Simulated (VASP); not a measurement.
# LiGa: cell size against the level of theory, part 2 of 3

Aim: relax LiGa at several levels and hold each cell against experiment. LASPH is on for some levels and off for others; the table marks which. The start is a cell from a database of measured crystal structures.

VASP 6.6.1, plane waves and PAW; the level of theory is named at each step.

Still holding for the runs below: The k-mesh is coarse for a metal.

So far. Step 2 (Relaxation with PBEsol): It ends with forces that vanish by symmetry and a pressure of 0.01 GPa. The volume lies -1.7 % from that of the database's start, which holds the thermal and zero-point expansion of its experiment. The conventional cell has a = 6.133 Å.

### Step 3. Relaxation with LDA

This step: LDA; plane waves and PAW (Li_sv, Ga_d) (VASP 6.6.1).

LDA, the lowest rung, knows the local density alone.

Contents of INCAR:

```
SYSTEM = LiGa
PREC = Accurate
ENCUT = 700
EDIFF = 1E-06
NELM = 100
ISMEAR = -1
SIGMA = 0.05
LREAL = .FALSE.
ALGO = Normal
GGA = CA
NBANDS = 22
LORBIT = 11
LWAVE = .FALSE.
LCHARG = .FALSE.
KPAR = 2
IBRION = 2
NSW = 60
ISIF = 3
EDIFFG = -0.01
```

Contents of POSCAR:

```
LiGa
1.0
    0.0000000000      3.0845000000      3.0845000000
    3.0845000000      0.0000000000      3.0845000000
    3.0845000000      3.0845000000      0.0000000000
Li Ga
2 2
Direct
    0.5000000000      0.5000000000      0.5000000000
    0.7500000000      0.7500000000      0.7500000000
    0.0000000000      0.0000000000      0.0000000000
    0.2500000000      0.2500000000      0.2500000000
```

Contents of KPOINTS:

```
Automatic mesh
0
Gamma
6 6 6
0 0 0
```

PAW data sets: Li_sv and Ga_d (PBE family, release 64).

Run with:

```sh
> mpirun -np 2 vasp_std
```

The program printed:

```text
[banner, memory and clock lines left out]
running    2 mpi-ranks, on    1 nodes
 distrk:  each k-point on    1 cores,    2 groups
 distr:  one band on    1 cores,    1 groups

 POSCAR found type information on POSCAR LiGa
 POSCAR found :  2 types and       4 ions
 [... a notice as in an earlier step ...]

 LDA part: xc-table for (Slater(with rela. corr.)+CA(PZ))
 , standard interpolation
 POSCAR, INCAR and KPOINTS ok, starting setup
 FFT: planning ... GRIDC
 FFT: planning ... GRID_SOFT
 FFT: planning ... GRID
 WAVECAR not read
 entering main loop
       N       E                     dE             d eps       ncg     rms          rms(c)
DAV:   1     0.197570418197E+03    0.19757E+03   -0.18724E+04   728   0.283E+03
DAV:   2     0.107940361256E+02   -0.18678E+03   -0.17904E+03   740   0.506E+02
DAV:   3    -0.108472303561E+02   -0.21641E+02   -0.21368E+02  1104   0.125E+02
DAV:   4    -0.129616878742E+02   -0.21145E+01   -0.20650E+01  1188   0.300E+01
DAV:   5    -0.130757875843E+02   -0.11410E+00   -0.11405E+00   956   0.492E+00    0.276E+00
DAV:   6    -0.128646497150E+02    0.21114E+00   -0.47282E-01   884   0.105E+01    0.131E+00
DAV:   7    -0.128262801481E+02    0.38370E-01   -0.67183E-02  1246   0.266E+00    0.375E-01
DAV:   8    -0.128214104323E+02    0.48697E-02   -0.12823E-02  1228   0.102E+00    0.806E-02
DAV:   9    -0.128214707520E+02   -0.60320E-04   -0.11579E-03   970   0.200E-01    0.467E-02
DAV:  10    -0.128214649166E+02    0.58354E-05   -0.74034E-05  1218   0.868E-02    0.102E-02
DAV:  11    -0.128214623832E+02    0.25334E-05   -0.85354E-06   908   0.214E-02    0.267E-03
DAV:  12    -0.128214622262E+02    0.15701E-06   -0.10007E-06   694   0.660E-03
   1 F= -.12821462E+02 E0= -.12818832E+02  d E =-.128215E+02
 curvature:   0.00 expect dE= 0.000E+00 dE for cont linesearch  0.000E+00
 trial: gam= 0.00000 g(F)=  0.112E-48 g(S)=  0.501E-01 ort = 0.000E+00 (trialstep = 0.100E+01)
 search vector abs. value=  0.501E-01
 bond charge predicted
       N       E                     dE             d eps       ncg     rms          rms(c)
DAV:   1    -0.134462221191E+02   -0.62476E+00   -0.69881E+00   776   0.361E+01    0.451E+00
DAV:   2    -0.129676603441E+02    0.47856E+00   -0.11204E+00   848   0.169E+01    0.195E+00
DAV:   3    -0.128728917720E+02    0.94769E-01   -0.73807E-02   990   0.334E+00    0.640E-01
DAV:   4    -0.128561670615E+02    0.16725E-01   -0.11632E-02   902   0.133E+00    0.268E-02
DAV:   5    -0.128562463924E+02   -0.79331E-04   -0.83213E-04  1074   0.160E-01    0.213E-02
DAV:   6    -0.128562480328E+02   -0.16404E-05   -0.20655E-05   844   0.274E-02    0.216E-02
DAV:   7    -0.128562473424E+02    0.69038E-06   -0.14460E-06   656   0.138E-02
   2 F= -.12856247E+02 E0= -.12853908E+02  d E =-.347851E-01
[...]
3 F= -.12860759E+02 E0= -.12858397E+02  d E =-.392969E-01
 curvature:  -0.69 expect dE=-0.312E-03 dE for cont linesearch -0.312E-03
 ZBRENT: extrapolating
 opt :   1.5087  next Energy=   -12.861105 (dE=-0.396E-01)
 bond charge predicted
       N       E                     dE             d eps       ncg     rms          rms(c)
DAV:   1    -0.128739460032E+02   -0.13187E-01   -0.15509E-01   764   0.567E+00    0.653E-01
DAV:   2    -0.128637476420E+02    0.10198E-01   -0.21871E-02   842   0.226E+00    0.292E-01
DAV:   3    -0.128615850340E+02    0.21626E-02   -0.20805E-03   982   0.603E-01    0.856E-02
DAV:   4    -0.128612459969E+02    0.33904E-03   -0.31368E-04   918   0.237E-01    0.311E-03
DAV:   5    -0.128612472515E+02   -0.12547E-05   -0.16662E-05  1114   0.306E-02    0.260E-03
DAV:   6    -0.128612472600E+02   -0.84892E-08   -0.25535E-07   540   0.435E-03
   4 F= -.12861247E+02 E0= -.12858882E+02  d E =-.397850E-01
 curvature:  -0.77 expect dE=-0.117E-05 dE for cont linesearch -0.117E-05
 trial: gam=-0.00548 g(F)=  0.943E-47 g(S)=  0.152E-05 ort = 0.276E-03 (trialstep = 0.110E+01)
 search vector abs. value=  0.146E-09
 reached required accuracy - stopping structural energy minimisation
```

Run time: 22 s. Hardware: 2 MPI ranks of Intel Xeon 6975P-C (Granite Rapids), shared host; peak memory 0.39 GiB; 43 s of CPU time.

From OUTCAR (step 3):

```text
 Found     16 irreducible k-points:

   NELECT =      32.0000    total number of electrons

 E-fermi :   5.8519

 k-point     1 :       0.0000    0.0000    0.0000
  band No.  band energies     occupation
    ...
      9      -9.6403      2.00000
     10      -9.6403      2.00000
     11      -9.5775      2.00000
     12      -9.5775      2.00000
     13      -5.1283      2.00000
     14       6.2997      0.00026
     15       6.2997      0.00026
     16       6.2997      0.00026
     17       6.7937      0.00000
     18       6.7962      0.00000
    ...

 k-point     2 :       0.1667    0.0000    0.0000
  band No.  band energies     occupation
    ...
     12      -9.5718      2.00000
     13      -4.8502      2.00000
     14       3.2075      2.00000
     15       5.4070      1.99973
     16       5.4070      1.99973
     17       6.5003      0.00000
     18       7.7799      0.00000
     19       7.7799      0.00000
     20       9.4226      0.00000
     21       9.4226      0.00000
    ...

  Total       -0.0064837     -0.0064837     -0.0064837      0.0000000      0.0000000      0.0000000
  in kB       -0.1888611     -0.1888611     -0.1888611      0.0000000      0.0000000      0.0000000
  external PRESSURE =      -0.1888611 kB  Pullay stress =       0.0000000 kB

  energy-cutoff  :      700.00
  volume of cell :       55.00
      direct lattice vectors                 reciprocal lattice vectors
    -0.000000000  3.018478441  3.018478441    -0.165646371  0.165646371  0.165646371
     3.018478441  0.000000000  3.018478441     0.165646371 -0.165646371  0.165646371
     3.018478441  3.018478441  0.000000000     0.165646371  0.165646371 -0.165646371

 POSITION                                       TOTAL-FORCE (eV/Angst)
 -----------------------------------------------------------------------------------
      3.01848      3.01848      3.01848        -0.000000      0.000000     -0.000000
      4.52772      4.52772      4.52772         0.000000      0.000000      0.000000
      6.03696      3.01848      3.01848         0.000000      0.000000      0.000000
      1.50924      1.50924      1.50924        -0.000000     -0.000000     -0.000000
 -----------------------------------------------------------------------------------
    total drift:                               -0.000000      0.000000      0.000000

  FREE ENERGIE OF THE ION-ELECTRON SYSTEM (eV)
  ---------------------------------------------------
  free  energy   TOTEN  =       -12.8612472600 eV

  energy  without entropy=      -12.8565170516  energy(sigma->0) =      -12.85888216

 total charge
# of ion       s       p       d       tot
------------------------------------------
    1        2.027   0.099   0.000   2.125
    2        2.027   0.099   0.000   2.125
    3        0.898   0.882   9.943  11.723
    4        0.898   0.882   9.943  11.723
--------------------------------------------------
tot          5.849   1.962  19.886  27.697

[... 9 parts as in an earlier step ...]

[... 5 further parts left out ...]
```

The PAW data sets were made with PBE, though LDA sets exist; this is a small mismatch.

The steps of the relaxation:

```
step  energy less that of the first step (eV)  largest force (eV/Å)  pressure (GPa)  volume (Å³)
   1                                   0.0000                0.0000           -3.21        58.69
   2                                  -0.0348                0.0000           -1.11        56.23
   3                                  -0.0393                0.0000           -0.32        55.35
   4                                  -0.0398                0.0000           -0.02        55.00
```

```
conventional cell, symmetrised  before  after  change
                         a (Å)   6.169  6.037  -2.1 %
                         b (Å)   6.169  6.037  -2.1 %
                         c (Å)   6.169  6.037  -2.1 %
              volume (Å³/atom)   14.67  13.75  -6.3 %
```

The relaxed structure:

```cif
data_structure
_symmetry_space_group_name_H-M 'P 1'
_symmetry_Int_Tables_number 1
_cell_length_a 4.2688
_cell_length_b 4.2688
_cell_length_c 4.2688
_cell_angle_alpha 60.000
_cell_angle_beta 60.000
_cell_angle_gamma 60.000
_cell_volume 55.00
loop_
_atom_site_label
_atom_site_type_symbol
_atom_site_fract_x
_atom_site_fract_y
_atom_site_fract_z
_atom_site_occupancy
Li1 Li 0.50000 0.50000 0.50000 1
Li2 Li 0.75000 0.75000 0.75000 1
Ga3 Ga 0.00000 0.00000 0.00000 1
Ga4 Ga 0.25000 0.25000 0.25000 1
```

Numbers from this step:

- free energy (TOTEN): -12.86 eV
- energy at zero smearing: -12.86 eV
- Fermi energy: 5.852 eV
- pressure: -0.01889 GPa
- SCF cycles over all ionic steps: 31

It ends at 13.75 Å³/atom, -6.3 % from the start, with -0.02 GPa left. The conventional cell has a = 6.037 Å.

### Step 4. Relaxation with PBE

This step: PBE; plane waves and PAW (Li_sv, Ga_d) (VASP 6.6.1).

PBE, the usual starting point, adds the gradient of the density.

INCAR, as its differences from that of step 3:

```diff
@@ -9,3 +9,3 @@
 ALGO = Normal
-GGA = CA
+GGA = PE
 NBANDS = 22
```

POSCAR is that of step 3.

KPOINTS is that of step 3.

Run with:

```sh
> mpirun -np 2 vasp_std
```

The program printed:

```text
[banner, memory and clock lines left out]
running    2 mpi-ranks, on    1 nodes
[...]
LDA part: xc-table for (Slater+PW92), standard interpolation
 POSCAR, INCAR and KPOINTS ok, starting setup
[...]
entering main loop
       N       E                     dE             d eps       ncg     rms          rms(c)
DAV:   1     0.200181670062E+03    0.20018E+03   -0.18769E+04   728   0.284E+03
DAV:   2     0.136003778126E+02   -0.18658E+03   -0.17881E+03   740   0.509E+02
DAV:   3    -0.862694865261E+01   -0.22227E+02   -0.21945E+02  1104   0.124E+02
DAV:   4    -0.108922203785E+02   -0.22653E+01   -0.22140E+01  1182   0.309E+01
[...]
DAV:  11    -0.108630601007E+02   -0.65207E-05   -0.36947E-06   816   0.136E-02    0.247E-03
DAV:  12    -0.108630612989E+02   -0.11982E-05   -0.78995E-07   620   0.535E-03    0.921E-04
DAV:  13    -0.108630611038E+02    0.19503E-06   -0.29661E-07   496   0.352E-03
   1 F= -.10863061E+02 E0= -.10860170E+02  d E =-.108631E+02
[... from here on, the cycles between the ionic steps are left out ...]
   2 F= -.10869210E+02 E0= -.10865851E+02  d E =-.614869E-02
   3 F= -.10870005E+02 E0= -.10866468E+02  d E =-.694395E-02
   4 F= -.10870275E+02 E0= -.10866343E+02  d E =-.721346E-02
   5 F= -.10870355E+02 E0= -.10866627E+02  d E =-.729411E-02
[...]
reached required accuracy - stopping structural energy minimisation
```

Elapsed: 29 s, on 2 MPI ranks; peak memory 0.49 GiB; 57 s of CPU time.

OUTCAR, selected parts (step 4):

```text
  Total        0.0395348      0.0395348      0.0395348      0.0000000     -0.0000000      0.0000000
  in kB        1.0489793      1.0489793      1.0489793      0.0000000     -0.0000000      0.0000000
  external PRESSURE =       1.0489793 kB  Pullay stress =       0.0000000 kB

 POSITION                                       TOTAL-FORCE (eV/Angst)
 -----------------------------------------------------------------------------------
      3.11385      3.11385      3.11385        -0.000000      0.000000     -0.000000
      4.67078      4.67078      4.67078         0.000000      0.000000     -0.000000
      0.00000      0.00000      0.00000        -0.000000     -0.000000     -0.000000
      1.55693      1.55693      1.55693         0.000000      0.000000      0.000000
 -----------------------------------------------------------------------------------
    total drift:                               -0.000000      0.000000      0.000000

  FREE ENERGIE OF THE ION-ELECTRON SYSTEM (eV)
  ---------------------------------------------------
  free  energy   TOTEN  =       -10.8703552175 eV

  energy  without entropy=      -10.8628978155  energy(sigma->0) =      -10.86662652

[... 2 parts as in an earlier step ...]

[... 2 further parts left out ...]
[key lines of the parts left out:]
E-fermi :   5.2102
```

Relaxation path:

```
step  energy less that of the first step (eV)  largest force (eV/Å)  pressure (GPa)  volume (Å³)
   1                                   0.0000                0.0000            1.35        58.69
   2                                  -0.0061                0.0000            0.40        59.75
   3                                  -0.0069                0.0000            0.25        60.07
   4                                  -0.0072                0.0000           -0.25        60.71
   5                                  -0.0073                0.0000            0.10        60.38
```

```
conventional cell, symmetrised  before  after  change
                         a (Å)   6.169  6.228  +1.0 %
                         b (Å)   6.169  6.228  +1.0 %
                         c (Å)   6.169  6.228  +1.0 %
              volume (Å³/atom)   14.67  15.10  +2.9 %
```

The relaxed structure:

```xyz
4
Lattice="0.0000 3.1139 3.1139 3.1139 0.0000 3.1139 3.1139 3.1139 0.0000" Properties=species:S:1:pos:R:3 pbc="T T T"
Li    3.1139    3.1139    3.1139
Li    4.6708    4.6708    4.6708
Ga    0.0000    0.0000    0.0000
Ga    1.5569    1.5569    1.5569
```

It ends at 15.10 Å³/atom, +2.9 % from the start, with 0.10 GPa left. The conventional cell has a = 6.228 Å.

### Step 5. Relaxation with r2SCAN

This step: r2SCAN; plane waves and PAW (Li_sv, Ga_d) (VASP 6.6.1).

r2SCAN adds the kinetic-energy density, costs more than a GGA and is run with LASPH.

INCAR, as its differences from that of step 4:

```diff
@@ -9,3 +9,4 @@
 ALGO = Normal
-GGA = PE
+METAGGA = R2SCAN
+LASPH = .TRUE.
 NBANDS = 22
```

POSCAR is that of step 4.

KPOINTS is that of step 4.

Run with:

```sh
> mpirun -np 2 vasp_std
```

The program printed:

```text
[banner, memory and clock lines left out]
running    2 mpi-ranks, on    1 nodes
[...]
[... a notice as in an earlier step ...]

 LDA part: xc-table for (None), standard interpolation
 POSCAR, INCAR and KPOINTS ok, starting setup
[...]
entering main loop
       N       E                     dE             d eps       ncg     rms          rms(c)
DAV:   1     0.185219765570E+03    0.18522E+03   -0.19375E+04   728   0.293E+03
DAV:   2    -0.612415588270E+01   -0.19134E+03   -0.18347E+03   740   0.527E+02
DAV:   3    -0.295981659951E+02   -0.23474E+02   -0.23178E+02  1116   0.129E+02
DAV:   4    -0.320004838606E+02   -0.24023E+01   -0.23503E+01  1194   0.324E+01
[...]
DAV:  11    -0.291398769791E+02    0.20168E-04   -0.16149E-04   940   0.185E-01    0.764E-03
DAV:  12    -0.291398984946E+02   -0.21516E-04   -0.34130E-05   862   0.722E-02    0.404E-03
DAV:  13    -0.291398994180E+02   -0.92342E-06   -0.54881E-06   876   0.343E-02
   1 F= -.29139899E+02 E0= -.29137716E+02  d E =-.291399E+02
[...]
N       E                     dE             d eps       ncg     rms          rms(c)
DAV:   1    -0.291486541560E+02   -0.87557E-02   -0.10013E-01   770   0.455E+00    0.532E-01
DAV:   2    -0.291420375127E+02    0.66166E-02   -0.12576E-02   830   0.169E+00    0.247E-01
DAV:   3    -0.291405279482E+02    0.15096E-02   -0.17166E-03   998   0.558E-01    0.658E-02
DAV:   4    -0.291403053559E+02    0.22259E-03   -0.21927E-04   918   0.209E-01    0.249E-03
DAV:   5    -0.291403022352E+02    0.31207E-05   -0.64657E-06  1056   0.230E-02    0.141E-03
DAV:   6    -0.291402942542E+02    0.79811E-05   -0.32948E-07   454   0.522E-03    0.637E-04
DAV:   7    -0.291402921009E+02    0.21532E-05   -0.13880E-07   442   0.455E-03    0.121E-04
DAV:   8    -0.291402922296E+02   -0.12870E-06   -0.42508E-08   412   0.237E-03
   2 F= -.29140292E+02 E0= -.29138069E+02  d E =-.392812E-03
 trial-energy change:   -0.000393  1 .order   -0.000423   -0.000762   -0.000085
 step:   1.1853(harm=  1.1256)  dis= 0.00000  next Energy=   -29.140300 (dE=-0.400E-03)
 reached required accuracy - stopping structural energy minimisation
```

It took 59 s on 2 MPI ranks; peak memory 0.52 GiB; 1.9 min of CPU time.

From OUTCAR (step 5):

```text
  Total       -0.0161922     -0.0161922     -0.0161922      0.0000000      0.0000000      0.0000000
  in kB       -0.4443383     -0.4443383     -0.4443383      0.0000000      0.0000000      0.0000000
  external PRESSURE =      -0.4443383 kB  Pullay stress =       0.0000000 kB

 POSITION                                       TOTAL-FORCE (eV/Angst)
 -----------------------------------------------------------------------------------
      3.07910      3.07910      3.07910         0.000000     -0.000000      0.000000
      4.61865      4.61865      4.61865         0.000000     -0.000000      0.000000
      6.15820      6.15820      6.15820        -0.000000     -0.000000     -0.000000
      1.53955      1.53955      1.53955        -0.000000      0.000000      0.000000
 -----------------------------------------------------------------------------------
    total drift:                               -0.000000      0.000000      0.000000

  FREE ENERGIE OF THE ION-ELECTRON SYSTEM (eV)
  ---------------------------------------------------
  free  energy   TOTEN  =       -29.1402922296 eV

  energy  without entropy=      -29.1358461591  energy(sigma->0) =      -29.13806919

[... 2 parts as in an earlier step ...]

[... 2 further parts left out ...]
[key lines of the parts left out:]
E-fermi :   5.7510
```

Step by step:

```
step  energy less that of the first step (eV)  largest force (eV/Å)  pressure (GPa)  volume (Å³)
   1                                   0.0000                0.0000           -0.40        58.69
   2                                  -0.0004                0.0000           -0.04        58.39
```

```
conventional cell, symmetrised  before  after  change
                         a (Å)   6.169  6.158  -0.2 %
                         b (Å)   6.169  6.158  -0.2 %
                         c (Å)   6.169  6.158  -0.2 %
              volume (Å³/atom)   14.67  14.60  -0.5 %
```

The relaxed structure:

```xyz
4
Lattice="0.0000 3.0791 3.0791 3.0791 0.0000 3.0791 3.0791 3.0791 0.0000" Properties=species:S:1:pos:R:3 pbc="T T T"
Li    3.0791    3.0791    3.0791
Li    4.6187    4.6187    4.6187
Ga    0.0000    0.0000    0.0000
Ga    1.5396    1.5396    1.5396
```

It ends at 14.60 Å³/atom, -0.5 % from the start, with -0.04 GPa left. The conventional cell has a = 6.158 Å.

(Part 2 of 3 ends here.)

[Lines on the potential files, build, host, timing and source positions are cut from VASP's logs without a mark.]

[Logs are printed without paths, hosts, clocks, repeated set-up lines and the standing remarks that a program may print on its own settings, such as how far it seeks lower states.]

[Hosts, paths, dates, database ids (printed as entryN), source tags and the programs' standing remarks are cut or masked in the printed files.]

[A measured line is paired with the nearest computed mode of its activity, which favours agreement.]

[In band tables of VASP the shares of atoms and orbitals are scaled to a sum of 1 inside the atoms' spheres.]
